At every level run here, the smallest direct gap of SnSe lies only 0.04 to 0.11 eV above the fundamental gap, which is indirect. Experiment suggests a wider spacing: a film shows a direct gap of ≈1.17 eV, while the indirect gap is usually put at about 0.9 eV (recalled, from other samples). Changing the functional shifts both computed gaps together, so none of these levels can match both readings.

The film value comes from "Preparation of single-phase SnSe thin-films and modification of electrical properties via stoichiometry control for photovoltaic application" (2017, doi:10.1016/j.jallcom.2017.06.094). The sample was a polycrystalline film on borosilicate glass, annealed at 500 °C, with Se/Sn = 0.99, the Se-rich edge of the single-phase range. The gap is an approximate one, extrapolated from a Tauc plot for direct transitions. The paper finds it in line with earlier values of 1.1, 1.19 and 1.21 eV, and 0.2 eV above a DFT gap that it cites.

The calculations, done with VASP 6.6.1, treat a perfect Pnma crystal with static nuclei. PBE+D3(BJ) supplies the cell, because the layers need dispersion and TB-mBJ, a potential without a matching energy, can't relax a structure. LDA and PBE serve as inexpensive baselines, expected to give gaps far too small. r2SCAN should recover part of the deficit, and TB-mBJ, designed for gaps, more of it at semilocal cost. Spin-orbit coupling (SOC) is added to PBE and TB-mBJ to see what the heavy atoms contribute. The table sets the smallest direct gap beside the Tauc value.

quantity                         level                              computed  measured  computed − measured  CPU time in min (processor)
direct gap (optical, Tauc) (eV)  LDA at the PBE+D3(BJ) cell         0.47      ≈1.17     −0.70                18 (Xeon 6975P)
                                 PBE at the PBE+D3(BJ) cell         0.52                −0.65                18 (Xeon 6975P)
                                 PBE+SOC at the PBE+D3(BJ) cell     0.49                −0.68                100 (Xeon 6975P)
                                 r2SCAN at the PBE+D3(BJ) cell      0.80                −0.37                64 (Xeon 6975P)
                                 TB-mBJ at the PBE+D3(BJ) cell      0.87                −0.30                30 (Xeon 6975P)
                                 TB-mBJ+SOC at the PBE+D3(BJ) cell  0.84                −0.33                210 (Xeon 6975P)

All levels fall short. PBE and LDA miss by 0.65 and 0.70 eV, and their fundamental gaps, 0.43 and 0.36 eV, are also half the usual indirect value or less. Here the known bias of these functionals is plain, however the Tauc plot is read. r2SCAN and TB-mBJ halve the miss, roughly. TB-mBJ comes closer, and lattice vibrations can't reverse that order, since they raise the static target for both. Still, 0.07 eV is too little for a firm ranking while the Tauc value may lie above the smallest direct gap. SOC lowers the direct gap by 0.03 eV in both pairs, so leaving it out explains none of the deficit.

For a first calculation on a layered tin chalcogenide like this one, I would take TB-mBJ without SOC. Its 30 min of CPU time can't be told from PBE's 18 min on a shared host. SOC raised the TB-mBJ figure to 210 min; one such check is enough here. That run is the most complete of the set.

The input:

    === INCAR.step1 ===
    SYSTEM = SnSe
    PREC = Accurate ; ENCUT = 520
    EDIFF = 1E-5 ; ISMEAR = 0
    SIGMA = 0.03 ; LREAL = .FALSE.
    LASPH = .TRUE. ; NELM = 80
    ALGO = Normal ; ISIF = 2
    LWAVE = .TRUE. ; LCHARG = .FALSE.
    LNONCOLLINEAR = .TRUE. ; MAGMOM = 0 0 0 0 0 0 0 0 0 0 0 0 0 0 0 0 0 0 0 0 0 0 0 0
    LORBIT = 11 ; LSORBIT = .TRUE.
    GGA_COMPAT = .FALSE. ; KPAR = 4
    GGA = PE
    === INCAR.step2 ===
    SYSTEM = SnSe
    PREC = Accurate ; ENCUT = 520
    EDIFF = 1E-6 ; ISMEAR = 0
    SIGMA = 0.03 ; LREAL = .FALSE.
    LASPH = .TRUE. ; NELM = 80
    ALGO = Normal ; ISIF = 2
    LWAVE = .FALSE. ; LCHARG = .FALSE.
    LNONCOLLINEAR = .TRUE. ; MAGMOM = 0 0 0 0 0 0 0 0 0 0 0 0 0 0 0 0 0 0 0 0 0 0 0 0
    LORBIT = 11 ; LSORBIT = .TRUE.
    GGA_COMPAT = .FALSE. ; METAGGA = MBJ
    KPAR = 4 ; ISTART = 1
    === KPOINTS ===
    regular mesh
    0
    G
      4 8 8
      0 0 0
    === KPOINTS_OPT (laid for the last step alone) ===
    explicit points
    258
    Reciprocal
     0.0000000000  0.0000000000  0.0000000000 1
     0.0000000000  0.0357142857  0.0000000000 1
     0.0000000000  0.0714285714  0.0000000000 1
     0.0000000000  0.1071428571  0.0000000000 1
     0.0000000000  0.1428571429  0.0000000000 1
     0.0000000000  0.1785714286  0.0000000000 1
    [...]
    === POSCAR ===
    SnSe
    1.0
       11.4864949695      0.0000000000      0.0000000000
        0.0000000000      4.1722137264     -0.0000000000
        0.0000000000     -0.0000000000      4.3796772184
      Sn              Se
         4     4
    Direct
         0.1176302971571503    0.2500000000000000    0.0931652914666247
         0.3823697028428497    0.7500000000000000    0.5931652914666246
         0.6176302971571503    0.2500000000000000    0.4068347085333753
         0.8823697028428497    0.7500000000000000    0.9068347085333754
         0.3570262765108209    0.2500000000000000    0.0220175791814775
         0.1429737234891793    0.7500000000000000    0.5220175791814775
         0.8570262765108206    0.2500000000000000    0.4779824208185154
         0.6429737234891794    0.7500000000000000    0.9779824208185225
    === PAW datasets ===
    Sn_d Se (PBE set)
    [the cell comes from an earlier relaxation]

Launched with:

    cp INCAR.step1 INCAR
    mpirun -np 4 vasp_ncl > vasp.out
    cp INCAR.step2 INCAR
    mpirun -np 4 vasp_ncl > vasp.out

What it prints ([...] marks what is left out):

    --- OUTCAR ---
     The point group associated with its full space group is D_2h.
     Subroutine INISYM returns: Found  8 space group operations
    [...]
     Fermi energy:         5.8028881019
    [...]
     val. band max:        5.6355878911   @ k =   0.0000   0.0000   0.3750
     cond. band min:       6.4678663593   @ k =   0.0000   0.0000   0.0000
     fundamental gap:      0.8322784682
    [...]
     magnetization (x)
    # of ion       s       p       d       tot
        1        0.000   0.000   0.000   0.000
        2        0.000   0.000   0.000   0.000
        3        0.000   0.000   0.000   0.000
        4        0.000   0.000   0.000   0.000
        5        0.000   0.000   0.000   0.000
        6        0.000   0.000   0.000   0.000
        7        0.000   0.000   0.000   0.000
        8        0.000   0.000   0.000   0.000
    tot          0.000   0.000   0.000   0.000
    [...]
    [levels in eV at the symmetry points, from vasprun.xml: the highest filled | the lowest empty]
      Γ     4.3483   4.3483   4.9060   4.9060   5.0433   5.0433  |   6.4679   6.4679   8.8835   8.8835
      R     3.9567   3.9567   4.0183   4.0183   4.0183   4.0183  |   8.2762   8.2762   8.2762   8.2762
      S     3.2917   3.2917   4.0899   4.0899   4.0899   4.0899  |   8.4618   8.4618   8.4618   8.4618
      T     5.2053   5.2053   5.5194   5.5194   5.5194   5.5194  |   7.0320   7.0320   7.0320   7.0320
      U     4.7634   4.7634   4.8145   4.8145   4.8145   4.8145  |   7.2903   7.2903   7.2903   7.2903
      X     4.7264   4.7264   5.0010   5.0010   5.0010   5.0010  |   6.9091   6.9091   6.9091   6.9091
      Y     4.9975   4.9975   5.5095   5.5095   5.5095   5.5095  |   7.0658   7.0658   7.0658   7.0658
      Z     3.6411   3.6411   5.0075   5.0075   5.0075   5.0075  |   8.3910   8.3910   8.3910   8.3910
      valence top 5.6668, conduction bottom 6.4613 over the mesh and all further points

It took 59 min of wall time (3.4 h of CPU time) on 4 MPI ranks of Intel Xeon 6975P-C (Granite Rapids), shared host; peak memory 3.3 GiB.

The first step converges PBE orbitals, from which the second starts with METAGGA = MBJ; LSORBIT switches on the coupling. The printed "fundamental gap" of 0.832 eV covers the regular mesh only and joins two different k points. It resembles the tabled direct gap of 0.84 eV by accident. The direct gap is the smallest vertical separation over the mesh and the 258 points of KPOINTS_OPT; a minimum away from these points could only be lower. The last line gives the smallest indirect gap found in this run, 6.4613 − 5.6668 = 0.79 eV.

The PBE run has the same cell and points, and shows why the extra points matter.

The input:

    === INCAR ===
    SYSTEM = SnSe
    PREC = Accurate ; ENCUT = 520
    EDIFF = 1E-6 ; ISMEAR = 0
    SIGMA = 0.03 ; LREAL = .FALSE.
    LASPH = .TRUE. ; NELM = 80
    ALGO = Normal ; ISIF = 2
    LWAVE = .FALSE. ; LCHARG = .FALSE.
    GGA = PE ; KPAR = 4
    === KPOINTS ===
    regular mesh
    0
    G
      4 8 8
      0 0 0
    === KPOINTS_OPT ===
    explicit points
    258
    Reciprocal
     0.0000000000  0.0000000000  0.0000000000 1
     0.0000000000  0.0357142857  0.0000000000 1
     0.0000000000  0.0714285714  0.0000000000 1
     0.0000000000  0.1071428571  0.0000000000 1
     0.0000000000  0.1428571429  0.0000000000 1
     0.0000000000  0.1785714286  0.0000000000 1
    [...]
    === POSCAR ===
    SnSe
    1.0
       11.4864949695      0.0000000000      0.0000000000
        0.0000000000      4.1722137264     -0.0000000000
        0.0000000000     -0.0000000000      4.3796772184
      Sn              Se
         4     4
    Direct
         0.1176302971571503    0.2500000000000000    0.0931652914666247
         0.3823697028428497    0.7500000000000000    0.5931652914666246
         0.6176302971571503    0.2500000000000000    0.4068347085333753
         0.8823697028428497    0.7500000000000000    0.9068347085333754
         0.3570262765108209    0.2500000000000000    0.0220175791814775
         0.1429737234891793    0.7500000000000000    0.5220175791814775
         0.8570262765108206    0.2500000000000000    0.4779824208185154
         0.6429737234891794    0.7500000000000000    0.9779824208185225
    === PAW datasets ===
    Sn_d Se (PBE set)
    [the cell comes from an earlier relaxation]

Command:

    mpirun -np 4 vasp_std > vasp.out

Output ([...] marks what is left out):

    --- OSZICAR ---
    N       E                     dE             d eps       ncg     rms          rms(c)
    [...]
    DAV:  12    -0.327824280573E+02    0.12856E-04   -0.39890E-05  9176   0.338E-02    0.735E-03
    DAV:  13    -0.327824284736E+02   -0.41627E-06   -0.56749E-06  6680   0.920E-03
       1 F= -.32782428E+02 E0= -.32782428E+02  d E =-.307877E-17
    --- OUTCAR ---
     The point group associated with its full space group is D_2h.
     Subroutine INISYM returns: Found  8 space group operations
     Found     75 irreducible k-points:
    [...]
     Fermi energy:         5.8192080564
    [...]
     val. band max:        5.6511249114   @ k =   0.0000   0.0000   0.3750
     cond. band min:       6.1949437587   @ k =   0.0000   0.0000   0.0000
     fundamental gap:      0.5438188473
    [...]
    [levels in eV at the symmetry points, from vasprun.xml: the highest filled | the lowest empty]
      Γ     4.0279   4.3437   4.9353   5.0758  |   6.1949   8.6176   8.7955
      R     4.0507   4.0507   4.0507   4.0507  |   8.0495   8.0495   8.0495
      S     3.2982   3.2982   4.1232   4.1232  |   8.2560   8.2560   8.6582
      T     5.1956   5.1956   5.4238   5.4238  |   6.8011   6.8011   7.1441
      U     4.7276   4.7276   4.7276   4.7276  |   7.0663   7.0663   7.0663
      X     4.6499   4.6499   4.9934   4.9934  |   6.5936   6.5936   7.0404
      Y     4.8663   4.8663   5.3924   5.3924  |   6.8716   6.8716   7.0877
      Z     3.7326   3.7326   5.0608   5.0608  |   8.2083   8.2083   8.4304
      valence top 5.6817, conduction bottom 6.1116 over the mesh and all further points

The run used 4.4 min of wall time (18 min of CPU time) on 4 MPI ranks of Intel Xeon 6975P-C (Granite Rapids), shared host; peak memory 1 GiB.

Its mesh alone gives an indirect gap of 0.544 eV, larger than the direct gap of 0.52 eV found once the path is included. With the path, the indirect gap drops to 0.43 eV.

What remains of the TB-mBJ miss has several possible causes. Vibrations make it worse: zero-point motion lowers a measured gap by roughly 0.02 to 0.1 eV in such compounds, and warming to 300 K by a further 0.05 to 0.1 eV (the paper states no temperature for the optical measurement; room temperature is assumed). Against a static crystal, the shortfall with SOC is therefore nearer 0.4 to 0.5 eV than 0.33 eV. Excitons also have the wrong sign, as they would pull the optical onset down. So does reflection: the paper derives absorption from absorbance and thickness alone, and reflected light counted as absorbed tends to lower a Tauc intercept. Filling of the valence band by holes would raise the onset, but with 1.03×10¹⁷ carriers per cm³ and the Fermi level 0.12 eV above the band edge it should be negligible.

The cell may carry part of the blame at every level. Its c axis is 4.38 Å, about 1.6 % below the usual room-temperature value of 4.45 Å (recalled). Thermal expansion doesn't excuse this, because in SnSe this axis shrinks on heating. A shorter c brings the layer closer to the less distorted high-temperature form, which has a smaller gap. Between the two PBE+D3(BJ) relaxations c grew from 4.370 to 4.380 Å, b shrank slightly, and the gap on the mesh rose from 0.525 to 0.544 eV. Carried over the missing 0.07 Å, that suggests an effect of 0.1 eV or more; TB-mBJ bands in a measured cell would decide. A rev-vdW-DF2 relaxation that might have offered a second cell timed out, its volume having gone from 213.41 to 217.73 Å³. Planned LDA, PBE and r2SCAN phonons also did not finish. Frequencies alone would not have given the vibrational shift of the gap, which also needs the coupling of electrons to the vibrations, so that shift remains a rule of thumb.

A further candidate, argued here and not shown, is the comparison itself. A Tauc line is drawn through strong absorption, whereas the smallest vertical separation may belong to a weak transition or to few states. The PBE optical spectrum can't test this, being too spiky on its k mesh for peak positions to be read. TB-mBJ absorption on a much denser mesh could. One sign points to a narrow valley: on the regular mesh alone the smallest vertical separation with TB-mBJ+SOC is 1.17 eV, and only the path brings it down to 0.84 eV. Quasiparticle or hybrid calculations would test the remaining error of the functional; with unscreened exchange the mesh must be converged in that method, since a semilocal test doesn't bound the error.

The symmetry points give a hint of the physics. With TB-mBJ+SOC the vertical separation at Γ is 6.4679 − 5.0433 = 1.42 eV, and it is larger at all the other points listed. These levels are ordered by energy, without projection of their orbital character, so they say nothing of transition strength. The smallest direct gap, 0.84 eV, therefore lies away from the symmetry points, and the measured ≈1.17 eV falls between it and the separation at Γ. If TB-mBJ is not itself much too low, SnSe can absorb vertically well below the Tauc value, which would then mark where absorption becomes strong rather than where it first becomes possible. These runs can't separate that reading from a plain error of the functional. The indirect gap offers a rough hint: at 0.79 eV it is about 0.1 eV below the recalled 0.9 eV, or roughly 0.2 to 0.3 eV once vibrations are counted. That is a smaller shortfall than for the direct gap, and the short c axis could account for a good share of it, so the error left to the functional may be small but is not ruled out.

3 further measured values of the paper are in no table here: no computed quantity was matched to them for the same kind, units and conditions.
